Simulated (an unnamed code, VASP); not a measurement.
## Cross-check of La3TlC between VASP and the unnamed code

Aim: how closely do two programs agree when they are given the same cell, functional and k mesh? The cell is taken from a series of runs on this material, whose earlier steps may have relaxed, scaled, displaced or heated it; both programs get it as it stands.

Main program and level: unnamed code; plane waves, with VASP 6.6.1 beside it; PBEsol.

## (1) Set-up

It takes space group R3m (No. 160, trigonal). Conventional cell: a = 7.302 Å, b = 7.302 Å, c = 8.943 Å, α = 90.00°, β = 90.00°, γ = 120.00°. Nearest to La lie 2 C at 2.50 to 2.67 Å and 8 La at 3.65 Å and 4 Tl at 3.65 Å. Tl has 12 La at 3.65 Å nearest. C has 6 La at 2.50 to 2.67 Å nearest. Farther neighbours are not listed.

## (2) VASP: relaxation of cell and atoms, PBEsol, pair 1

The relaxed volume is the usual yardstick between codes: in a stiff, nearly cubic crystal its relative difference is about their pressure difference at one cell divided by the bulk modulus.

Lines of VASP's logs that name or quote its potential files are left out.

INCAR reads:

```
SYSTEM = La3TlC
PREC = Accurate
ENCUT = 600
EDIFF = 1E-07
NELM = 200
ISMEAR = 1
SIGMA = 0.2
LREAL = .FALSE.
ALGO = Normal
GGA = PS
NBANDS = 31
LASPH = .TRUE.
LORBIT = 11
LWAVE = .FALSE.
LCHARG = .FALSE.
ISIF = 3
IBRION = 2
NSW = 80
EDIFFG = -0.005
GGA_COMPAT = .FALSE.
NELMIN = 4
LMAXMIX = 6
KPAR = 2
```

POSCAR reads:

```
La3TlC
1.0
    5.1631070000      0.0000000000      0.0000000000
    0.0000000000      5.1631070000      0.0000000000
    0.0000000000      0.0000000000      5.1631070000
La Tl C
3 1 1
Direct
    0.5003171540      0.9994799643      0.4996828460
    0.0005200357      0.4996828460      0.4996828460
    0.5003171540      0.4996828460      0.9994799643
    0.0001355773      0.9998644227      0.9998644227
    0.4843449238      0.5156550762      0.5156550762
```

KPOINTS reads:

```
Automatic mesh
0
Gamma
8 8 8
0 0 0
```

PAW data sets: La, Tl_d and C (PBE family, release 64).

On the command line:

```bash
> mpirun -np 2 vasp_std
```

Numbers of over 12 decimals in the logs are rounded to 6 here.

The log of the run:

```text
[banner, memory and clock lines left out]
running    2 mpi-ranks, on    1 nodes
 distrk:  each k-point on    1 cores,    2 groups
 distr:  one band on    1 cores,    1 groups

 POSCAR found type information on POSCAR LaTlC
 POSCAR found :  3 types and       5 ions
|                                                                             |
|               ----> ADVICE to this user running VASP <----                  |
|                                                                             |
|     You enforced a specific xc type in the INCAR file but a different       |
|     [... a line on the potential file left out ...]
|     I HOPE YOU KNOW WHAT YOU ARE DOING!                                     |
|                                                                             |

 LDA part: xc-table for (Slater+PW92), standard interpolation
 POSCAR, INCAR and KPOINTS ok, starting setup
 FFT: planning ... GRIDC
 FFT: planning ... GRID_SOFT
 FFT: planning ... GRID
 WAVECAR not read
 entering main loop
       N       E                     dE             d eps       ncg     rms          rms(c)
DAV:   1     0.643917377587E+03    0.64392E+03   -0.20039E+04  4030   0.255E+03
DAV:   2     0.158339150639E+03   -0.48558E+03   -0.47393E+03  5726   0.420E+02
DAV:   3    -0.882445219379E+01   -0.16716E+03   -0.16244E+03  6940   0.247E+02
DAV:   4    -0.326200626239E+02   -0.23796E+02   -0.23007E+02  7484   0.120E+02
DAV:   5    -0.348175191336E+02   -0.21975E+01   -0.21530E+01  7956   0.341E+01    0.108E+01
DAV:   6    -0.301327096466E+02    0.46848E+01   -0.44550E+01  6876   0.266E+01    0.609E+00
DAV:   7    -0.298455304515E+02    0.28718E+00   -0.60285E+00  7807   0.169E+01    0.234E+00
DAV:   8    -0.297964311048E+02    0.49099E-01   -0.38575E-01  6780   0.396E+00    0.900E-01
DAV:   9    -0.297937272172E+02    0.27039E-02   -0.47134E-02  7981   0.154E+00    0.341E-01
DAV:  10    -0.297934511548E+02    0.27606E-03   -0.63673E-03  7892   0.465E-01    0.133E-01
DAV:  11    -0.297934873296E+02   -0.36175E-04   -0.11495E-03  7364   0.186E-01    0.492E-02
DAV:  12    -0.297934708248E+02    0.16505E-04   -0.30398E-04  7476   0.959E-02    0.134E-02
DAV:  13    -0.297934680152E+02    0.28096E-05   -0.40517E-05  7388   0.448E-02    0.362E-03
DAV:  14    -0.297934683364E+02   -0.32119E-06   -0.56889E-06  6836   0.148E-02    0.250E-03
DAV:  15    -0.297934684591E+02   -0.12268E-06   -0.29771E-06  4588   0.711E-03    0.242E-03
DAV:  16    -0.297934683007E+02    0.15836E-06   -0.74512E-07  4772   0.659E-03    0.464E-04
DAV:  17    -0.297934682824E+02    0.18254E-07   -0.79481E-08  3428   0.352E-03
   1 F= -.29793468E+02 E0= -.29792678E+02  d E =-.297935E+02
[... from here on, the cycles between the ionic steps are left out ...]
   2 F= -.29793527E+02 E0= -.29792737E+02  d E =-.587502E-04
   3 F= -.29793572E+02 E0= -.29792781E+02  d E =-.103306E-03
   4 F= -.29793528E+02 E0= -.29792739E+02  d E =-.594917E-04
   5 F= -.29793577E+02 E0= -.29792787E+02  d E =-.108944E-03
   6 F= -.29793610E+02 E0= -.29792821E+02  d E =-.329324E-04
   7 F= -.29793615E+02 E0= -.29792826E+02  d E =-.373444E-04
   8 F= -.29793636E+02 E0= -.29792857E+02  d E =-.211351E-04
   9 F= -.29793677E+02 E0= -.29792929E+02  d E =-.619937E-04
  10 F= -.29793657E+02 E0= -.29792976E+02  d E =-.426320E-04
  11 F= -.29793685E+02 E0= -.29792959E+02  d E =-.707339E-04
  12 F= -.29793685E+02 E0= -.29792963E+02  d E =-.708683E-04
 curvature:  -5.07 expect dE=-0.663E-04 dE for cont linesearch -0.580E-08
 trial: gam= 0.08276 g(F)=  0.735E-05 g(S)=  0.574E-05 ort = 0.486E-06 (trialstep = 0.826E+00)
 search vector abs. value=  0.146E-04
 bond charge predicted
       N       E                     dE             d eps       ncg     rms          rms(c)
DAV:   1    -0.297937085921E+02   -0.23082E-04   -0.15915E-03  7045   0.410E-01    0.223E-02
DAV:   2    -0.297936978423E+02    0.10750E-04   -0.79342E-05  6428   0.740E-02    0.939E-03
DAV:   3    -0.297936943255E+02    0.35168E-05   -0.12576E-05  7140   0.358E-02    0.390E-03
DAV:   4    -0.297936940084E+02    0.31716E-06   -0.14175E-06  7252   0.844E-03    0.190E-03
DAV:   5    -0.297936938076E+02    0.20082E-06   -0.84519E-08  3306   0.333E-03    0.901E-04
DAV:   6    -0.297936936629E+02    0.14464E-06   -0.48584E-08  2974   0.328E-03    0.184E-04
DAV:   7    -0.297936936378E+02    0.25118E-07   -0.28511E-08  2708   0.296E-03
  13 F= -.29793694E+02 E0= -.29792975E+02  d E =-.819872E-05
 trial-energy change:   -0.000008  1 .order   -0.000008   -0.000011   -0.000006
 step:   1.7412(harm=  1.7412)  dis= 0.00051  next Energy=   -29.793697 (dE=-0.114E-04)
 reached required accuracy - stopping structural energy minimisation
```

OUTCAR, selected parts (step 2):

```text
ion  position               nearest neighbor table
   1  0.500  0.999  0.500-   5 2.50   5 2.67   3 3.65   2 3.65   4 3.65   3 3.65   2 3.65   2 3.65
                             3 3.65   4 3.65   4 3.65   4 3.65   2 3.65   3 3.65
   2  0.001  0.500  0.500-   5 2.50   5 2.67   1 3.65   3 3.65   4 3.65   1 3.65   1 3.65   3 3.65
                             3 3.65   4 3.65   4 3.65   4 3.65   3 3.65   1 3.65
   3  0.500  0.500  0.999-   5 2.50   5 2.67   2 3.65   1 3.65   4 3.65   2 3.65   2 3.65   1 3.65
                             1 3.65   4 3.65   4 3.65   4 3.65   1 3.65   2 3.65
   4  0.000  1.000  1.000-   1 3.65   2 3.65   3 3.65   3 3.65   1 3.65   1 3.65   2 3.65   2 3.65
                             3 3.65   3 3.65   1 3.65   2 3.65
   5  0.484  0.516  0.516-   1 2.50   2 2.50   3 2.50   2 2.67   1 2.67   3 2.67

  LATTYP: Found a simple cubic cell.
 ALAT       =     5.1631070000

 Subroutine GETGRP returns: Found  6 space group operations
 (whereof  6 operations were pure point group operations)

The static configuration has the point symmetry C_3v.

 Found     65 irreducible k-points:

   k-points           NKPTS =     65   k-points in BZ     NKDIM =     65   number of bands    NBANDS=     31

   dimension x,y,z NGX =    42 NGY =   42 NGZ =   42
   dimension x,y,z NGXF=    84 NGYF=   84 NGZF=   84

   ENCUT  =  600.0 eV  44.10 Ry    6.64 a.u.  10.31 10.31 10.31*2*pi/ulx,y,z

   NELECT =      50.0000    total number of electrons

 k-points in reciprocal lattice and weights: Automatic mesh
   0.00000000  0.00000000  0.00000000       0.002
   0.12500000  0.00000000  0.00000000       0.012
   0.25000000  0.00000000  0.00000000       0.012
   0.37500000  0.00000000  0.00000000       0.012
   0.50000000  0.00000000  0.00000000       0.006
   0.12500000  0.12500000  0.00000000       0.012
   0.00000000  0.12500000  0.12500000       0.012
   0.25000000  0.12500000  0.00000000       0.023
   0.00000000  0.25000000  0.12500000       0.023
[...]
0.50000000  0.50000000  0.37500000       0.012
   0.50000000  0.50000000  0.50000000       0.002

 average (electrostatic) potential at core
       1 -95.8318       2 -95.8318       3 -95.8318       4 -80.9508       5 -45.9322

 E-fermi :   7.7319

 k-point     1 :       0.0000    0.0000    0.0000
  band No.  band energies     occupation
    ...
     20       6.8878      2.00000
     21       7.1078      2.00009
     22       7.1078      2.00009
     23       7.2169      2.00164
     24       7.2169      2.00164
     25       7.8469      0.18324
     26       7.8469      0.18324
     27       8.0257     -0.05803
     28       8.8147     -0.00000
     29       8.8236     -0.00000
    ...

 k-point     2 :       0.1250    0.0000    0.0000
  band No.  band energies     occupation
    ...
     21       7.0170      2.00001
     22       7.0876      2.00005
     23       7.1191      2.00013
     24       7.3551      2.02282
     25       7.5855      1.94112
     26       7.8728      0.07711
     27       7.9946     -0.06878
     28       8.5868     -0.00000
     29       8.7841     -0.00000
     30       8.7866     -0.00000
    ...

 k-point     3 :       0.2500    0.0000    0.0000
  band No.  band energies     occupation
    ...
     22       6.9932      2.00000
     23       7.0730      2.00003
     24       7.3364      2.01716
     25       7.7418      0.91649
     26       7.7722      0.66714
     27       7.8792      0.05626
     28       8.6090     -0.00000
     29       8.9219     -0.00000
     30       8.9297     -0.00000
     31       9.5214     -0.00000

  Total       -0.0012041     -0.0012041     -0.0012041     -0.0054322      0.0054322     -0.0054322
  in kB       -0.0140188     -0.0140188     -0.0140188     -0.0632445      0.0632445     -0.0632445
  external PRESSURE =      -0.0140188 kB  Pullay stress =       0.0000000 kB

  energy-cutoff  :      600.00
  volume of cell :      137.61
      direct lattice vectors                 reciprocal lattice vectors
     5.162822172 -0.002087904 -0.002087904     0.193692576  0.000078300  0.000078300
    -0.002087904  5.162822172  0.002087904     0.000078300  0.193692576 -0.000078300
    -0.002087904  0.002087904  5.162822172     0.000078300 -0.000078300  0.193692576

 POSITION                                       TOTAL-FORCE (eV/Angst)
 -----------------------------------------------------------------------------------
      2.58284      5.16069      2.57789        -0.001875     -0.003189      0.001875
      0.00004      2.57789      2.57789         0.003189      0.001875      0.001875
      2.58284      2.57789      5.16069        -0.001875      0.001875     -0.003189
     -0.00141      5.16215      5.16215         0.001203     -0.001203     -0.001203
      2.49108      2.66965      2.66965        -0.000642      0.000642      0.000642
 -----------------------------------------------------------------------------------
    total drift:                               -0.000182      0.000182      0.000182

  FREE ENERGIE OF THE ION-ELECTRON SYSTEM (eV)
  ---------------------------------------------------
  free  energy   TOTEN  =       -29.7936936378 eV

  energy  without entropy=      -29.7915368436  energy(sigma->0) =      -29.79297471

 reached required accuracy - stopping structural energy minimisation

 total charge
# of ion       s       p       d       f       tot
--------------------------------------------------
    1        2.060   5.605   0.807   0.146   8.617
    2        2.060   5.605   0.807   0.146   8.617
    3        2.060   5.605   0.807   0.146   8.617
    4        1.033   0.673   9.579   0.000  11.285
    5        0.907   1.386   0.000   0.000   2.293
--------------------------------------------------
tot          8.119  18.873  11.999   0.438  39.429

[... 3 further parts left out ...]
```

CONTCAR:

```
La3TlC
   1.00000000000000
     5.1628221715568863   -0.0020879042199447   -0.0020879042199447
    -0.0020879042199447    5.1628221715568863    0.0020879042199447
    -0.0020879042199447    0.0020879042199447    5.1628221715568863
  La              Tl              C
     3     1     1
Direct
     0.5008831105361189    0.9995885455662517    0.4991168894638811
     0.0004114544337485    0.4991168894638811    0.4991168894638811
     0.5008831105361189    0.4991168894638811    0.9995885455662517
     0.0005347980200703    0.9994652019799296    0.9994652019799296
     0.4829223712739469    0.5170776287260531    0.5170776287260531
```

The run keeps the 6 symmetry operations of its start, so it cannot find a distortion of lower symmetry.

(Continued in part 2 of 3.)

[Lines on the potential files, build, host, timing and source positions are cut from VASP's logs without a mark.]

[Logs are printed without paths, hosts, clocks, repeated set-up lines and the standing remarks that a program may print on its own settings, such as how far it seeks lower states.]

[Hosts, paths, dates, database ids (printed as entryN), source tags and the programs' standing remarks are cut or masked in the printed files.]

[VASP runs that did not converge can be left out without a line of their own.]
